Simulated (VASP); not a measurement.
**SrCo2As2: cell size and functional**

Which functional gives which lattice for SrCo2As2? The starting structure is a computed structure from the Materials Project. The first relaxation on each setting starts from this cell expanded by 3 % in volume.

Main program and level: VASP 6.6.1; Kohn-Sham DFT with plane waves and PAW; PBEsol, LDA, PBE, PBEsol + D3(BJ), r2SCAN, r2SCAN + rVV10, vdW-DF-cx and BLYP.

### Step 1. The starting structure

The structure is tetragonal, space group I4/mmm (No. 139). The conventional cell has a = 3.982 Å, b = 3.982 Å, c = 11.449 Å, α = 90.00°, β = 90.00°, γ = 90.00°. Nearest to Sr lie 8 As at 3.29 Å and 8 Co at 3.49 Å. Nearest to As lie 4 Co at 2.30 Å and 4 Sr at 3.29 Å. Nearest to Co lie 4 As at 2.30 Å and 4 Co at 2.82 Å and 4 Sr at 3.49 Å. Farther neighbours are not listed.

Coordinates:

```xyz
5
Lattice="-3.9815 0.0000 0.0000 0.0000 3.9815 0.0000 1.9908 -1.9908 -5.7244" Properties=species:S:1:pos:R:3 pbc="T T T"
Sr    0.0000    0.0000    0.0000
As    0.0000    0.0000   -4.0226
As   -1.9908    1.9908   -1.7018
Co    0.0000    1.9908   -2.8622
Co   -1.9908    0.0000   -2.8622
```

### Step 2. Relaxation with PBEsol

PBEsol restores the gradient expansion of exchange and is tuned for the cells of solids. This run starts from the cell of an earlier relaxation, which isn't shown; the restart sets up the plane waves anew.

INCAR

```
SYSTEM = SrCo2As2
PREC = Accurate
ENCUT = 450
EDIFF = 1E-06
NELM = 100
ISMEAR = 1
SIGMA = 0.15
LREAL = .FALSE.
ALGO = Normal
GGA = PS
NBANDS = 30
ISPIN = 2
MAGMOM = 0 0 0 2 2
LASPH = .TRUE.
LMAXMIX = 4
LORBIT = 11
LWAVE = .FALSE.
LCHARG = .FALSE.
KPAR = 8
IBRION = 2
NSW = 50
ISIF = 3
EDIFFG = -0.006
```

POSCAR

```
SrCo2As2
1.0
   -3.9109933246      0.0000000000      0.0000000000
    0.0000000000      3.9109933246      0.0000000000
    1.9554966623     -1.9554966623     -5.7127026736
Sr As Co
1 2 2
Direct
    0.0000000000      0.0000000000      0.0000000000
    0.3557362197      0.3557362197      0.7114724395
    0.6442637803      0.6442637803      0.2885275605
    0.2500000000      0.7500000000      0.5000000000
    0.7500000000      0.2500000000      0.5000000000
```

KPOINTS

```
Automatic mesh
0
Gamma
8 8 8
0 0 0
```

Potentials, in the order of the species: Sr_sv, As and Co (PBE family, release 64).

Run with:

```sh
> mpirun -np 8 vasp_std
```

The program printed:

```text
[banner, memory and clock lines left out]
running    8 mpi-ranks, on    1 nodes
 distrk:  each k-point on    1 cores,    8 groups
 distr:  one band on    1 cores,    1 groups

 POSCAR found type information on POSCAR SrAsCo
 POSCAR found :  3 types and       5 ions
|                                                                             |
|           W    W    AA    RRRRR   N    N  II  N    N   GGGG   !!!           |
|           W    W   A  A   R    R  NN   N  II  NN   N  G    G  !!!           |
|           W    W  A    A  R    R  N N  N  II  N N  N  G       !!!           |
|           W WW W  AAAAAA  RRRRR   N  N N  II  N  N N  G  GGG   !            |
|           WW  WW  A    A  R   R   N   NN  II  N   NN  G    G                |
|           W    W  A    A  R    R  N    N  II  N    N   GGGG   !!!           |
|                                                                             |
|     For optimal performance we recommend to set                             |
|       NCORE = 2 up to number-of-cores-per-socket                            |
|     NCORE specifies how many cores store one orbital (NPAR=cpu/NCORE).      |
|     This setting can greatly improve the performance of VASP for DFT.       |
|     The default, NCORE=1 might be grossly inefficient on modern             |
|     multi-core architectures or massively parallel machines. Do your        |
|     Unfortunately you need to use the default for GW and RPA                |
|     calculations (for HF NCORE is supported but not extensively tested      |
|     yet).                                                                   |
|                                                                             |

|                                                                             |
|               ----> ADVICE to this user running VASP <----                  |
|                                                                             |
|     You enforced a specific xc type in the INCAR file but a different       |
|     [... a line on the potential file left out ...]
|     I HOPE YOU KNOW WHAT YOU ARE DOING!                                     |
|                                                                             |

 LDA part: xc-table for (Slater+PW92), standard interpolation
 POSCAR, INCAR and KPOINTS ok, starting setup
 FFT: planning ... GRIDC
 FFT: planning ... GRID_SOFT
 FFT: planning ... GRID
 WAVECAR not read
 entering main loop
       N       E                     dE             d eps       ncg     rms          rms(c)
DAV:   1     0.255907990078E+03    0.25591E+03   -0.15228E+04  7080   0.119E+03
DAV:   2    -0.131772164380E+02   -0.26909E+03   -0.25472E+03  7236   0.289E+02
DAV:   3    -0.327367083802E+02   -0.19559E+02   -0.18968E+02  8662   0.882E+01
DAV:   4    -0.334935060118E+02   -0.75680E+00   -0.75102E+00 11514   0.152E+01
DAV:   5    -0.335093701972E+02   -0.15864E-01   -0.15854E-01  9070   0.182E+00    0.294E+01
DAV:   6    -0.444241191366E+02   -0.10915E+02   -0.70972E+01  8614   0.107E+02    0.341E+01
DAV:   7    -0.305504961145E+02    0.13874E+02   -0.36041E+01  8930   0.862E+01    0.866E+00
DAV:   8    -0.309296311956E+02   -0.37914E+00   -0.36402E+00  9172   0.101E+01    0.694E+00
DAV:   9    -0.307496923284E+02    0.17994E+00   -0.55015E-01 10242   0.847E+00    0.305E+00
DAV:  10    -0.307579352551E+02   -0.82429E-02   -0.39576E-02  9798   0.124E+00    0.192E+00
DAV:  11    -0.307726251139E+02   -0.14690E-01   -0.35018E-02  9534   0.174E+00    0.494E-01
DAV:  12    -0.307725096991E+02    0.11541E-03   -0.51710E-03 10018   0.669E-01    0.253E-01
DAV:  13    -0.307724473523E+02    0.62347E-04   -0.42921E-04  8918   0.120E-01    0.109E-01
DAV:  14    -0.307724406334E+02    0.67189E-05   -0.89754E-05 10754   0.818E-02    0.492E-02
DAV:  15    -0.307724465281E+02   -0.58947E-05   -0.34672E-05 10140   0.420E-02    0.199E-02
DAV:  16    -0.307724471484E+02   -0.62027E-06   -0.72189E-06  9852   0.168E-02
   1 F= -.30772447E+02 E0= -.30773272E+02  d E =-.307724E+02  mag=     0.9953
 curvature:   0.00 expect dE= 0.000E+00 dE for cont linesearch  0.000E+00
 trial: gam= 0.00000 g(F)=  0.199E-05 g(S)=  0.115E-04 ort = 0.000E+00 (trialstep = 0.100E+01)
 search vector abs. value=  0.135E-04
 reached required accuracy - stopping structural energy minimisation
```

The job ended after 34 s (8 MPI ranks of Intel Xeon 6975P-C (Granite Rapids), shared host; peak memory 3 GiB; 4.4 min of CPU time).

Lines that name or quote the potential files are left out of all logs, and their timing lines are given in words.

From OUTCAR (step 2):

```text
ion  position               nearest neighbor table
   1  0.000  0.000  0.000-   2 3.22   3 3.22   3 3.22   3 3.22   2 3.22   2 3.22   3 3.22   2 3.22
                             5 3.46   4 3.46   5 3.46   5 3.46   5 3.46   4 3.46   4 3.46   4 3.46
   2  0.356  0.356  0.711-   4 2.30   5 2.30   4 2.30   5 2.30   1 3.22   1 3.22   1 3.22   1 3.22

  LATTYP: Found a body centered tetragonal cell.
 ALAT       =     3.9109933246
 C/A-ratio  =     2.9213563918

 Subroutine GETGRP returns: Found 16 space group operations
 (whereof 16 operations were pure point group operations)

The static configuration has the point symmetry D_4h.

 Found     59 irreducible k-points:

   k-points           NKPTS =     59   k-points in BZ     NKDIM =     59   number of bands    NBANDS=     30

   dimension x,y,z NGX =    28 NGY =   28 NGZ =   48
   dimension x,y,z NGXF=    56 NGYF=   56 NGZF=   96

   ENCUT  =  450.0 eV  33.07 Ry    5.75 a.u.   6.76  6.76 10.98*2*pi/ulx,y,z

   NELECT =      38.0000    total number of electrons

 k-points in reciprocal lattice and weights: Automatic mesh
   0.00000000  0.00000000  0.00000000       0.002
   0.12500000  0.00000000  0.00000000       0.016
   0.25000000  0.00000000  0.00000000       0.016
   0.37500000  0.00000000 -0.00000000       0.016
   0.50000000  0.00000000  0.00000000       0.008
   0.12500000  0.12500000  0.00000000       0.016
   0.25000000  0.12500000  0.00000000       0.031
   0.37500000  0.12500000  0.00000000       0.031
   0.50000000  0.12500000  0.00000000       0.031
[...]
0.12500000  0.12500000  0.37500000       0.008
   0.00000000  0.00000000  0.50000000       0.002

 average (electrostatic) potential at core
       1 -34.3940       2 -47.9120       3 -47.9120       4 -81.6130       5 -81.6130

 E-fermi :   6.5535

 spin component 1
 k-point     1 :       0.0000    0.0000    0.0000
  band No.  band energies     occupation
    ...
     15       5.1323      1.00000
     16       5.5292      1.00000
     17       5.7257      1.00000
     18       5.7257      1.00000
     19       5.8955      1.00000
     20       7.1791     -0.00000
     21       8.5696     -0.00000
     22       8.5696     -0.00000
     23       9.4247     -0.00000
     24      10.0371      0.00000
    ...

 k-point     2 :       0.1250    0.0000    0.0000
  band No.  band energies     occupation
    ...
     15       5.1589      1.00000
     16       5.4487      1.00000
     17       5.4976      1.00000
     18       5.5745      1.00000
     19       6.1792      1.00118
     20       6.9114     -0.00190
     21       8.3296     -0.00000
     22       8.4769     -0.00000
     23       9.6532      0.00000
     24      10.2920      0.00000
    ...

 k-point     3 :       0.2500    0.0000    0.0000
  band No.  band energies     occupation
    ...
     15       5.1655      1.00000
     16       5.1902      1.00000
     17       5.2244      1.00000
     18       5.4008      1.00000
     19       6.4851      0.84511
     20       6.6291      0.12759
     21       7.9281     -0.00000
     22       8.8185     -0.00000
     23       9.2488     -0.00000
     24      10.4186      0.00000
    ...

 k-point     4 :       0.3750    0.0000   -0.0000
  band No.  band energies     occupation
    ...
     15       4.8347      1.00000
     16       4.9261      1.00000
     17       5.0670      1.00000
     18       5.3192      1.00000
     19       6.5449      0.54843
     20       6.9843     -0.00019
     21       7.8557     -0.00000
     22       8.0853     -0.00000
     23       9.7452      0.00000
     24      10.0808      0.00000
    ...

 k-point     5 :       0.5000    0.0000    0.0000
  band No.  band energies     occupation
    ...
     14       4.4732      1.00000
     15       4.7209      1.00000
     16       4.7360      1.00000
     17       5.0256      1.00000
     18       5.2484      1.00000
     19       7.0248     -0.00004
     20       7.0884     -0.00000
     21       7.2585     -0.00000
     22       8.0768     -0.00000
     23       9.6369      0.00000
    ...

 k-point     6 :       0.1250    0.1250    0.0000
  band No.  band energies     occupation
    ...
     15       5.1578      1.00000
     16       5.3781      1.00000
     17       5.3866      1.00000
     18       5.5569      1.00000
     19       6.1856      1.00143
     20       6.9283     -0.00117
     21       7.6161     -0.00000
     22       9.2137     -0.00000
     23       9.2808     -0.00000
     24      10.3728      0.00000
    ...

  Total        0.0212161      0.0212161      0.0171760      0.0000000      0.0000000      0.0000000
  in kB        0.3890094      0.3890094      0.3149317      0.0000000      0.0000000      0.0000000
  external PRESSURE =       0.3643168 kB  Pullay stress =       0.0000000 kB

  energy-cutoff  :      450.00
  volume of cell :       87.38
      direct lattice vectors                 reciprocal lattice vectors
    -3.910993325  0.000000000  0.000000000    -0.255689518  0.000000000 -0.087524247
     0.000000000  3.910993325  0.000000000     0.000000000  0.255689518 -0.087524247
     1.955496662 -1.955496662 -5.712702674     0.000000000  0.000000000 -0.175048494

 POSITION                                       TOTAL-FORCE (eV/Angst)
 -----------------------------------------------------------------------------------
      0.00000      0.00000      0.00000         0.000000     -0.000000      0.000000
      0.00000     -0.00000     -4.06443        -0.000000      0.000000     -0.004538
     -1.95550      1.95550     -1.64827         0.000000     -0.000000      0.004538
      0.00000      1.95550     -2.85635        -0.000000      0.000000      0.000000
     -1.95550      0.00000     -2.85635         0.000000     -0.000000      0.000000
 -----------------------------------------------------------------------------------
    total drift:                               -0.000000      0.000000     -0.000000

  FREE ENERGIE OF THE ION-ELECTRON SYSTEM (eV)
  ---------------------------------------------------
  free  energy   TOTEN  =       -30.7724471484 eV

  energy  without entropy=      -30.7749224436  energy(sigma->0) =      -30.77327225

 reached required accuracy - stopping structural energy minimisation

 total charge
# of ion       s       p       d       tot
------------------------------------------
    1        2.008   5.748   0.261   8.018
    2        1.213   1.577   0.088   2.878
    3        1.213   1.577   0.088   2.878
    4        0.427   0.503   7.486   8.416
    5        0.427   0.503   7.486   8.416
--------------------------------------------------
tot          5.289   9.908  15.409  30.606

 magnetization (x)
# of ion       s       p       d       tot
------------------------------------------
    1        0.001   0.002   0.009   0.012
    2        0.001   0.002  -0.001   0.002
    3        0.001   0.002  -0.001   0.002
    4        0.008  -0.000   0.469   0.477
    5        0.008  -0.000   0.469   0.477
--------------------------------------------------
tot          0.020   0.004   0.943   0.968

[... 6 further parts left out ...]
```

CONTCAR:

```
SrCo2As2
   1.00000000000000
    -3.9109933246000002    0.0000000000000000    0.0000000000000000
     0.0000000000000000    3.9109933246000002    0.0000000000000000
     1.9554966623000001   -1.9554966623000001   -5.7127026735999999
  Sr              As              Co
     1     2     2
Direct
     0.0000000000000000    0.0000000000000000    0.0000000000000000
     0.3557362196999989    0.3557362196999989    0.7114724394999996
     0.6442637803000011    0.6442637803000011    0.2885275605000004
     0.2500000000000000    0.7500000000000000    0.5000000000000000
     0.7500000000000000    0.2500000000000000    0.5000000000000000
```

The PAW data sets were made with PBE, which is usual practice but a small mismatch for other functionals. The run keeps the 16 symmetry operations of its start, so it cannot find a distortion of lower symmetry.

With PBEsol the relaxed cell holds 17.476 Å³ an atom, -3.71 % against the starting cell, with a = 3.911 Å and c = 11.425 Å.

### Step 3. Relaxation with LDA

LDA, the lowest rung, knows the local density alone. This run starts from the cell of an earlier relaxation, which isn't shown; the restart sets up the plane waves anew.

Changes to INCAR since step 2:

```diff
@@ -9,3 +9,3 @@
 ALGO = Normal
-GGA = PS
+GGA = CA
 NBANDS = 30
```

POSCAR

```
SrCo2As2
1.0
   -3.8530623626      0.0000000000      0.0000000000
    0.0000000000      3.8530623626      0.0000000000
    1.9265311812     -1.9265311812     -5.7029911133
Sr As Co
1 2 2
Direct
    0.0000000000      0.0000000000      0.0000000000
    0.3564269898      0.3564269898      0.7128539797
    0.6435730102      0.6435730102      0.2871460203
    0.2500000000      0.7500000000      0.5000000000
    0.7500000000      0.2500000000      0.5000000000
```

KPOINTS is that of step 2.

The projector-augmented-wave data sets are Sr_sv, As and Co (LDA family, release 64).

Run with:

```sh
> mpirun -np 8 vasp_std
```

The program printed:

```text
[banner, memory and clock lines left out]
running    8 mpi-ranks, on    1 nodes
[...]
[... a notice as in an earlier step ...]

 LDA part: xc-table for (Slater(with rela. corr.)+CA(PZ))
 , standard interpolation
 POSCAR, INCAR and KPOINTS ok, starting setup
[...]
entering main loop
       N       E                     dE             d eps       ncg     rms          rms(c)
DAV:   1     0.256409600909E+03    0.25641E+03   -0.15229E+04  7080   0.119E+03
DAV:   2    -0.146983737488E+02   -0.27111E+03   -0.25722E+03  7254   0.293E+02
DAV:   3    -0.339741075393E+02   -0.19276E+02   -0.18726E+02  8594   0.889E+01
DAV:   4    -0.347265436517E+02   -0.75244E+00   -0.74654E+00 11526   0.154E+01
[...]
DAV:  17    -0.324693593034E+02   -0.38533E-04   -0.19903E-04  9050   0.145E-01    0.139E-01
DAV:  18    -0.324692827595E+02    0.76544E-04   -0.15077E-04  9296   0.122E-01    0.380E-02
DAV:  19    -0.324692835551E+02   -0.79562E-06   -0.83053E-06  7958   0.175E-02
   1 F= -.32469284E+02 E0= -.32463689E+02  d E =-.324693E+02  mag=     0.0018
[... from here on, the cycles between the ionic steps are left out ...]
   2 F= -.32472224E+02 E0= -.32466838E+02  d E =-.294037E-02  mag=     0.0001
   4 F= -.32473037E+02 E0= -.32469182E+02  d E =-.375385E-02  mag=     0.0003
   7 F= -.32477950E+02 E0= -.32474045E+02  d E =-.280775E-02  mag=     0.0037
  10 F= -.32480355E+02 E0= -.32476604E+02  d E =-.238151E-02  mag=     0.0011
  13 F= -.32482899E+02 E0= -.32480080E+02  d E =-.492583E-02  mag=     0.0002
  16 F= -.32482911E+02 E0= -.32480231E+02  d E =0.753620E-05  mag=     0.0001
  19 F= -.32482899E+02 E0= -.32480185E+02  d E =0.187686E-04  mag=     0.0001
  22 F= -.32482910E+02 E0= -.32480230E+02  d E =0.820121E-05  mag=     0.0001
  25 F= -.32482900E+02 E0= -.32480199E+02  d E =0.943840E-05  mag=     0.0001
  28 F= -.32482908E+02 E0= -.32480210E+02  d E =0.203519E-05  mag=     0.0001
  31 F= -.32482908E+02 E0= -.32480214E+02  d E =0.160410E-05  mag=     0.0001
  34 F= -.32482916E+02 E0= -.32480211E+02  d E =-.764917E-05  mag=     0.0001
  37 F= -.32482922E+02 E0= -.32480225E+02  d E =-.133178E-04  mag=     0.0001
  40 F= -.32482928E+02 E0= -.32480227E+02  d E =-.192674E-04  mag=     0.0001
  41 F= -.32482927E+02 E0= -.32480225E+02  d E =-.191453E-04  mag=     0.0001
[...]
reached required accuracy - stopping structural energy minimisation
```

The job ended after 5.3 min (8 MPI ranks; peak memory 2.9 GiB).

Parts of OUTCAR (step 3):

```text
  Total       -0.0000371     -0.0000371     -0.0156842      0.0000000      0.0000000     -0.0000000
  in kB       -0.0007046     -0.0007046     -0.2975570      0.0000000      0.0000000     -0.0000000
  external PRESSURE =      -0.0996554 kB  Pullay stress =       0.0000000 kB

 POSITION                                       TOTAL-FORCE (eV/Angst)
 -----------------------------------------------------------------------------------
     -0.00000      0.00000     -0.00000        -0.000000      0.000000      0.000000
      0.00000     -0.00000     -4.24759         0.000000     -0.000000      0.003606
     -1.88573      1.88573     -1.68964        -0.000000      0.000000     -0.003606
     -0.00000      1.88573     -2.96862        -0.000000     -0.000000     -0.000000
     -1.88573      0.00000     -2.96862         0.000000     -0.000000      0.000000
 -----------------------------------------------------------------------------------
    total drift:                               -0.000000      0.000000     -0.000000

  FREE ENERGIE OF THE ION-ELECTRON SYSTEM (eV)
  ---------------------------------------------------
  free  energy   TOTEN  =       -32.4829274449 eV

  energy  without entropy=      -32.4748213176  energy(sigma->0) =      -32.48022540

 magnetization (x)
# of ion       s       p       d       tot
------------------------------------------
    1        0.000   0.000   0.000   0.000
    2        0.000   0.000   0.000   0.000
    3        0.000   0.000   0.000   0.000
    4        0.000   0.000   0.000   0.000
    5        0.000   0.000   0.000   0.000
--------------------------------------------------
tot          0.000   0.000   0.000   0.000

[... 2 parts as in an earlier step ...]

[... 2 further parts left out ...]
[key lines of the parts left out:]
E-fermi :   6.9465
```

Logs of long relaxations may skip ionic steps without a mark.

This run isn't used: its restart lost the moments of the first relaxation and ended 2.7 meV an atom higher.

(Continued in part 2 of 3.)

[Lines on the potential files, build, host, timing and source positions are cut from VASP's logs without a mark.]

[Logs are printed without paths, hosts, clocks, repeated set-up lines and the standing remarks that a program may print on its own settings, such as how far it seeks lower states.]

[Hosts, paths, dates, database ids (printed as entryN), source tags and the programs' standing remarks are cut or masked in the printed files.]
